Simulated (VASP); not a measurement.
# ZnPt (P4/mmm) in VASP: a series of runs

ZnPt is run at these levels: PBEsol; tasks: electric field gradients.

All numbers are computed with VASP 6.6.1; they aren't measurements. Logs are shortened: lines on timing, memory, paths and dates and some standing lists are left out, and cuts for length are marked.

## (1) The cell of the first run

It takes space group P4/mmm (No. 123, tetragonal). Conventional cell: a = 2.864 Å, b = 2.864 Å, c = 3.440 Å, α = 90.00°, β = 90.00°, γ = 90.00°. Within 3.5 Å of Zn (site symmetry 4/mmm) lie 8 Pt at 2.66 Å and 6 Zn at 2.86 to 3.44 Å. Within 3.5 Å of Pt (site symmetry 4/mmm) lie 8 Zn at 2.66 Å and 6 Pt at 2.86 to 3.44 Å.

## (2) Electric field gradients, PBEsol (zz strain of -2 %)

INCAR reads:

```
PREC = Accurate
ENCUT = 400
EDIFF = 1E-8
ISMEAR = -1
SIGMA = 0.05
LREAL = F
LASPH = T
NELM = 120
ALGO = Normal
ISIF = 2
LWAVE = F
LCHARG = F
GGA = PS
LEFG = T
NBANDS = 18
GGA_COMPAT = F
```

KPOINTS reads:

```
Automatic mesh
0
Gamma
  11 11 9
```

POSCAR reads:

```
ZnPt
1.0
    2.8640000000      0.0000000000      0.0000000000
    0.0000000000      2.8640000000      0.0000000000
    0.0000000000      0.0000000000      3.4398000000
Zn Pt
1 1
Direct
    0.5000000000      0.5000000000      0.5000000000
    0.0000000000      0.0000000000      0.0000000000
```

Potentials or basis: VASP PAW PBE potentials, release 64 (Zn, Pt).

On the command line:

```bash
$ cat potpaw_PBE.64/Zn/POTCAR potpaw_PBE.64/Pt/POTCAR > POTCAR
$ mpirun -np 1 vasp_std > vasp.out
```

OUTCAR:

```text
PREC = Accurate
   ENCUT = 400
   EDIFF = 1E-8
   ISMEAR = -1
   LREAL = F
   LASPH = T
   NELM = 120
   ISIF = 2
   GGA = PS

 ion  position               nearest neighbor table
   1  0.500  0.500  0.500-   2 2.66   2 2.66   2 2.66   2 2.66   2 2.66   2 2.66   2 2.66   2 2.66

   2  0.000  0.000  0.000-   1 2.66   1 2.66   1 2.66   1 2.66   1 2.66   1 2.66   1 2.66   1 2.66

  LATTYP: Found a simple tetragonal cell.
 ALAT       =     2.8640000000
 C/A-ratio  =     1.2010474860

  Lattice vectors:

 A1 = (   2.8640000000,   0.0000000000,   0.0000000000)
 A2 = (   0.0000000000,   2.8640000000,   0.0000000000)
 A3 = (   0.0000000000,   0.0000000000,   3.4398000000)

Analysis of symmetry for initial positions (statically):
=====================================================================
 Subroutine PRICEL returns:
 Original cell was already a primitive cell.

 Routine SETGRP: Setting up the symmetry group for a
 simple tetragonal supercell.

 Subroutine GETGRP returns: Found 16 space group operations
 (whereof 16 operations were pure point group operations)
 out of a pool of 16 trial point group operations.

The static configuration has the point symmetry D_4h.

Analysis of symmetry for dynamics (positions and initial velocities):
=====================================================================
 Subroutine PRICEL returns:
 Original cell was already a primitive cell.

 Routine SETGRP: Setting up the symmetry group for a
 simple tetragonal supercell.

 Subroutine GETGRP returns: Found 16 space group operations
 (whereof 16 operations were pure point group operations)
 out of a pool of 16 trial point group operations.

The dynamic configuration has the point symmetry D_4h.

 Subroutine INISYM returns: Found 16 space group operations
 (whereof 16 operations are pure point group operations),
 and found     1 'primitive' translations

----------------------------------------------------------------------------------------

                                     Primitive cell

  volume of cell :      28.2149

  direct lattice vectors                    reciprocal lattice vectors
     2.864000000  0.000000000  0.000000000     0.349162011  0.000000000  0.000000000
     0.000000000  2.864000000  0.000000000     0.000000000  0.349162011  0.000000000
     0.000000000  0.000000000  3.439800000     0.000000000  0.000000000  0.290714576

  length of vectors
     2.864000000  2.864000000  3.439800000     0.349162011  0.349162011  0.290714576

  position of ions in fractional coordinates (direct lattice)
     0.500000000  0.500000000  0.500000000
     0.000000000  0.000000000  0.000000000

  ion indices of the primitive-cell ions
   primitive index   ion index
                 1           1
                 2           2

----------------------------------------------------------------------------------------

 KPOINTS: Automatic mesh

Automatic generation of k-mesh.
 Grid dimensions read from file:
 generate k-points for:   11   11    9

 Generating k-lattice:

  Cartesian coordinates                     Fractional coordinates (reciprocal lattice)
     0.031742001  0.000000000  0.000000000     0.090909091  0.000000000  0.000000000
     0.000000000  0.031742001  0.000000000     0.000000000  0.090909091  0.000000000
     0.000000000  0.000000000  0.032301620     0.000000000  0.000000000  0.111111111

  Length of vectors
     0.031742001  0.031742001  0.032301620

  Shift w.r.t. Gamma in fractional coordinates (k-lattice)
     0.000000000  0.000000000  0.000000000

 Subroutine IBZKPT returns following result:
 ===========================================

 Found    105 irreducible k-points:

 Following reciprocal coordinates:
            Coordinates               Weight
  0.000000  0.000000  0.000000      1.000000
  0.090909  0.000000  0.000000      4.000000
  0.181818  0.000000  0.000000      4.000000
  0.272727  0.000000  0.000000      4.000000
  0.363636  0.000000  0.000000      4.000000
  0.454545  0.000000  0.000000      4.000000
[... 16 lines left out ...]
  0.090909  0.000000  0.111111      8.000000
  0.181818  0.000000  0.111111      8.000000
 [... further k-points ...]
   k-points           NKPTS =    105   k-points in BZ     NKDIM =    105   number of bands    NBANDS=     18
   number of dos      NEDOS =    301   number of ions     NIONS =      2
   total plane-waves  NPLWV =   9600
   dimension x,y,z NGX =    20 NGY =   20 NGZ =   24
   dimension x,y,z NGXF=    40 NGYF=   40 NGZF=   48
   ions per type =               1   1
   NGX,Y,Z   is equivalent  to a cutoff of  11.61, 11.61, 11.60 a.u.
   NGXF,Y,Z  is equivalent  to a cutoff of  23.22, 23.22, 23.20 a.u.
 SYSTEM =  unknown system
   PREC   = accura    normal or accurate (medium, high low for compatibility)
   ISTART =      0    job   : 0-new  1-cont  2-samecut
   ICHARG =      2    charge: 1-file 2-atom 10-const
   ISPIN  =      1    spin polarized calculation?
   LNONCOLLINEAR =      F non collinear calculations
   LSORBIT =      F    spin-orbit coupling
   LASPH  =      T    aspherical Exc in radial PAW
   ENCUT  =  400.0 eV  29.40 Ry    5.42 a.u.   4.67  4.67  5.61*2*pi/ulx,y,z
   NELM   =    120;   NELMIN=  2; NELMDL= -5     # of ELM steps
   EDIFF  = 0.1E-07   stopping-criterion for ELM
   LREAL  =      F    real-space projection
   EDIFFG = 0.1E-06   stopping-criterion for IOM
   NSW    =      0    number of steps for IOM
   IBRION =     -1    ionic relax: 0-MD 1-quasi-New 2-CG
   NFREE  =      0    steps in history (QN), initial steepest desc. (CG)
   ISIF   =      2    stress and relaxation
   ISYM   =      2    0-nonsym 1-usesym 2-fastsym
   POTIM  = 0.5000    time-step for ionic-motion
   TEBEG  =    0.0;   TEEND  =   0.0 temperature during run
   PSTRESS=    0.0 pullay stress
   NELECT =      22.0000    total number of electrons
   NUPDOWN=      -1.0000    fix difference up-down
   EMIN   =  10.00;   EMAX   =-10.00  energy-range for DOS
   EFERMI =   0.00;   METHOD = LEGACY
   ISMEAR =    -1;   SIGMA  =   0.05  broadening in eV -4-tet -1-fermi 0-gaus
   EFERMI_NEDOS =   21; number of points for ismear=-14 and -15
   IALGO  =     38    algorithm
   IMIX   =      4    mixing-type and parameters
     AMIX     =   0.40;   BMIX     =  1.00
     AMIX_MAG =   1.60;   BMIX_MAG =  1.00
  volume/ion in A,a.u.               =      14.11        95.20
  Fermi-wavevector in a.u.,A,eV,Ry     =   1.506801  2.847442 30.891350  2.270450
  Thomas-Fermi vector in A             =   2.617471
   LORBIT       =      0    0 simple, 1 ext, 2 COOP (PROOUT), +10 PAW based schemes
   GGA     = PS    functional components
   LHFCALC =     F    Hartree Fock is set to
   AEXX    =    0.0000 exact exchange contribution
   IVDW    =     0    specifies the selected vdW correction
   LEPSILON=     F    determine dielectric tensor
   LRPA    =     F    only Hartree local field effects (RPA)
 non-spin polarized calculation
  energy-cutoff  :      400.00
  volume of cell :       28.21
 maximum number of plane-waves:       532
 NGX is ok and might be reduce to    20
   NGX =  9   NGY =  9   NGZ = 11

 number of electron      22.0000018 magnetization

 Free energy of the ion-electron system (eV)
  ---------------------------------------------------
  ext. energy  EPLUGINS =         0.00000000
  ---------------------------------------------------
  free energy    TOTEN  =        -9.67275202 eV

  energy without entropy =       -9.66772742  energy(sigma->0) =       -9.67023972

 E-fermi :   7.4004     XC(G=0): -13.0895

 val. band max:        7.3628930233   @ k =   0.4545   0.4545   0.4444
 cond. band min:       7.5599048523   @ k =   0.2727   0.1818   0.4444
 fundamental gap:      0.1970118291
 Fermi energy:         7.4003582250

 k-point     1 :       0.0000    0.0000    0.0000
  band No.  band energies     occupation
      1      -3.1182      2.00000
      2      -0.3051      2.00000
      3      -0.2478      2.00000
      4       0.5447      2.00000
      5       0.5447      2.00000
      6       0.7758      2.00000
[... 10 lines left out ...]
     17      23.0009      0.00000
     18      25.0749      0.00000
[... 463 lines left out ...]
 k-point    24 :       0.1818    0.0000    0.1111
  band No.  band energies     occupation
      1      -2.2342      2.00000
      2      -0.1086      2.00000
      3       0.0077      2.00000
      4       0.5033      2.00000
      5       0.5859      2.00000
      6       0.7316      2.00000
[... 10 lines left out ...]
     17      24.6877      0.00000
     18      25.8297      0.00000

 [... further k-points ...]

------------------------ aborting loop because EDIFF is reached ----------------------------------------

  FORCE on cell =-STRESS in cart. coord.  units (eV):
  Direction    XX          YY          ZZ          XY          YZ          ZX
  --------------------------------------------------------------------------------------
  -------------------------------------------------------------------------------------
  Total       -0.4611294     -0.4611294     -0.2418982      0.0000000      0.0000000      0.0000000
  in kB      -26.1850958    -26.1850958    -13.7361168      0.0000000      0.0000000      0.0000000
  external PRESSURE =     -22.0354362 kB  Pullay stress =       0.0000000 kB

 VOLUME and BASIS-vectors are now :
 -----------------------------------------------------------------------------
  energy-cutoff  :      400.00
  volume of cell :       28.21
      direct lattice vectors                 reciprocal lattice vectors
     2.864000000  0.000000000  0.000000000     0.349162011  0.000000000  0.000000000
     0.000000000  2.864000000  0.000000000     0.000000000  0.349162011  0.000000000
     0.000000000  0.000000000  3.439800000     0.000000000  0.000000000  0.290714576

 POSITION                                       TOTAL-FORCE (eV/Angst)
 -----------------------------------------------------------------------------------
      1.43200      1.43200      1.71990         0.000000      0.000000      0.000000
      0.00000      0.00000      0.00000         0.000000      0.000000      0.000000
 -----------------------------------------------------------------------------------
    total drift:                               -0.000000      0.000000      0.000000

  FREE ENERGIE OF THE ION-ELECTRON SYSTEM (eV)
  ---------------------------------------------------
  free  energy   TOTEN  =        -9.6727520232 eV

  energy  without entropy=       -9.6677274156  energy(sigma->0) =       -9.67023972

 Electric field gradients (V/A^2)
---------------------------------------------------------------------
 ion       V_xx      V_yy      V_zz      V_xy      V_xz      V_yz
---------------------------------------------------------------------
   1       9.450     9.450   -18.901    -0.000     0.000    -0.000
   2     -89.925   -89.925   179.849    -0.000     0.000    -0.000
---------------------------------------------------------------------

 Electric field gradients after diagonalization (V/A^2)
 (convention: |V_zz| > |V_xx| > |V_yy|)
----------------------------------------------------------------------
 ion       V_xx      V_yy      V_zz     asymmetry (V_yy - V_xx)/ V_zz
----------------------------------------------------------------------
   1       9.450     9.450   -18.901       0.000
   2     -89.925   -89.925   179.849       0.000
----------------------------------------------------------------------

           NMR quadrupolar parameters

 Cq : quadrupolar parameter    Cq=e*Q*V_zz/h
 eta: asymmetry parameters     (V_yy - V_xx)/ V_zz
 Q  : nuclear electric quadrupole moment in mb (millibarn)
----------------------------------------------------------------------
 ion       Cq(MHz)       eta       Q (mb)
----------------------------------------------------------------------
   1      -0.046       0.000       1.000
   2       0.435       0.000       1.000
----------------------------------------------------------------------
```

Wall time 20 s (1 thread of Intel Xeon (Emerald Rapids), shared host); peak memory 0.16 GiB.

Results:

```yaml
Free_energy: -9.6728 eV
Pressure: -2.2 GPa
Band_gap_on_the_k_mesh: zero (bands 11 and 12 overlap by 4.20 eV)
Largest_electric_field_gradient_by_atom: Zn -18.9; Pt +179.8 V/Å²
```

Stress tensor (GPa, compression positive):
```
-2.62  0.00  0.00
 0.00 -2.62  0.00
 0.00  0.00 -1.37
```

Electric field gradients, principal values (V/Å²):
| atom | least | middle | greatest (by size) |
| --- | --- | --- | --- |
| 1 Zn | 9.450 | 9.450 | -18.901 |
| 2 Pt | -89.925 | -89.925 | 179.849 |

Caveat: the cell differs from its parent crystal (zz strain of -2 %); without QUAD_EFG the Cq values of the log hold for a quadrupole moment of 1 mb, not for the nuclei; the PAW data sets were made with another functional, which shifts forces and pressure a little; spin-orbit coupling is left out, which moves the levels of the heavy elements.

## (3) Electric field gradients, PBEsol (equal xx and yy strain of +2 %)

INCAR reads:

```
SYSTEM = ZnPt
PREC = Accurate
ENCUT = 400
EDIFF = 1E-8
ISMEAR = -1
SIGMA = 0.05
LREAL = .FALSE.
LASPH = .TRUE.
NELM = 120
ALGO = Normal
ISIF = 2
LWAVE = .FALSE.
LCHARG = .FALSE.
GGA = PS
LEFG = .TRUE.
NBANDS = 18
GGA_COMPAT = .FALSE.
```

KPOINTS reads:

```
Automatic mesh
0
G
  11 11 9
  0 0 0
```

POSCAR reads:

```
ZnPt
1.0
    2.9212800000      0.0000000000      0.0000000000
    0.0000000000      2.9212800000      0.0000000000
    0.0000000000      0.0000000000      3.5100000000
Zn Pt
1 1
Direct
    0.5000000000      0.5000000000      0.5000000000
    0.0000000000      0.0000000000      0.0000000000
```

Potentials or basis: VASP PAW PBE potentials, release 64 (Zn, Pt).

On the command line:

```bash
$ cat potpaw_PBE.64/Zn/POTCAR potpaw_PBE.64/Pt/POTCAR > POTCAR
$ mpirun -np 1 vasp_std > vasp.out
```

OUTCAR:

```text
SYSTEM = ZnPt
   PREC = Accurate
   ENCUT = 400
   EDIFF = 1E-8
   ISMEAR = -1
   LREAL = .FALSE.
   LASPH = .TRUE.
   NELM = 120
   ISIF = 2
   GGA = PS

 ion  position               nearest neighbor table
   1  0.500  0.500  0.500-   2 2.71   2 2.71   2 2.71   2 2.71   2 2.71   2 2.71   2 2.71   2 2.71

   2  0.000  0.000  0.000-   1 2.71   1 2.71   1 2.71   1 2.71   1 2.71   1 2.71   1 2.71   1 2.71

  LATTYP: Found a simple tetragonal cell.
 ALAT       =     2.9212800000
 C/A-ratio  =     1.2015280973

  Lattice vectors:

 A1 = (   2.9212800000,   0.0000000000,   0.0000000000)
[... 718 lines left out ...]
  free  energy   TOTEN  =        -9.5962181186 eV

  energy  without entropy=       -9.5912004711  energy(sigma->0) =       -9.59370929

 Electric field gradients (V/A^2)
---------------------------------------------------------------------
 ion       V_xx      V_yy      V_zz      V_xy      V_xz      V_yz
---------------------------------------------------------------------
   1       9.110     9.110   -18.221     0.000    -0.000    -0.000
   2     -81.020   -81.020   162.039     0.000    -0.000     0.000
---------------------------------------------------------------------

 Electric field gradients after diagonalization (V/A^2)
 (convention: |V_zz| > |V_xx| > |V_yy|)
----------------------------------------------------------------------
 ion       V_xx      V_yy      V_zz     asymmetry (V_yy - V_xx)/ V_zz
----------------------------------------------------------------------
   1       9.110     9.110   -18.221       0.000
   2     -81.020   -81.020   162.039       0.000
----------------------------------------------------------------------

           NMR quadrupolar parameters

 Cq : quadrupolar parameter    Cq=e*Q*V_zz/h
 eta: asymmetry parameters     (V_yy - V_xx)/ V_zz
 Q  : nuclear electric quadrupole moment in mb (millibarn)
----------------------------------------------------------------------
 ion       Cq(MHz)       eta       Q (mb)
----------------------------------------------------------------------
   1      -0.044       0.000       1.000
   2       0.392       0.000       1.000
----------------------------------------------------------------------
```

stdout:

```text
POSCAR found type information on POSCAR ZnPt
 POSCAR found :  2 types and       2 ions
 scaLAPACK will be used
 -----------------------------------------------------------------------------
|                                                                             |
|                                                                             |
|     You enforced a specific xc type in the INCAR file but a different       |
|     I HOPE YOU KNOW WHAT YOU ARE DOING!                                     |
|                                                                             |
 -----------------------------------------------------------------------------

 LDA part: xc-table for (Slater+PW92), standard interpolation
 POSCAR, INCAR and KPOINTS ok, starting setup
 FFT: planning ... GRIDC
 FFT: planning ... GRID_SOFT
 FFT: planning ... GRID
 WAVECAR not read
 entering main loop
ion   1

ion   2
```

Wall time 22 s (1 thread of Intel Xeon 8481C, shared host); peak memory 0.16 GiB.

What came out:

```
Free energy                             : -9.5962 eV
Pressure                                : -12.1 GPa
Band gap on the k mesh                  : zero (bands 11 and 12 overlap by 3.92 eV)
Largest electric field gradient by atom : Zn -18.2; Pt +162.0 V/Å²
```

Levels at points of the mesh, in eV from the Fermi level:
| k point | band 8 | band 9 | band 10 | band 11 | band 12 | band 13 | band 14 | band 15 |
| --- | --- | --- | --- | --- | --- | --- | --- | --- |
| (0.00, 0.00, 0.00) | -3.69 | -1.40 | -1.40 | -0.90 | 2.81 | 8.06 | 8.06 | 8.82 |

Electric field gradients, principal values (V/Å²):
```csv
atom,least,middle,greatest (by size)
1 Zn,9.110,9.110,-18.221
2 Pt,-81.020,-81.020,162.039
```

Caveat: the cell differs from its parent crystal (equal xx and yy strain of +2 %); the cell stands under tension; without QUAD_EFG the Cq values of the log hold for a quadrupole moment of 1 mb, not for the nuclei; the PAW data sets were made with another functional, which shifts forces and pressure a little; spin-orbit coupling is left out, which moves the levels of the heavy elements.

[end of part 1 of 2]

The gap in the log of VASP goes by the Fermi energy; the results here count the filled bands.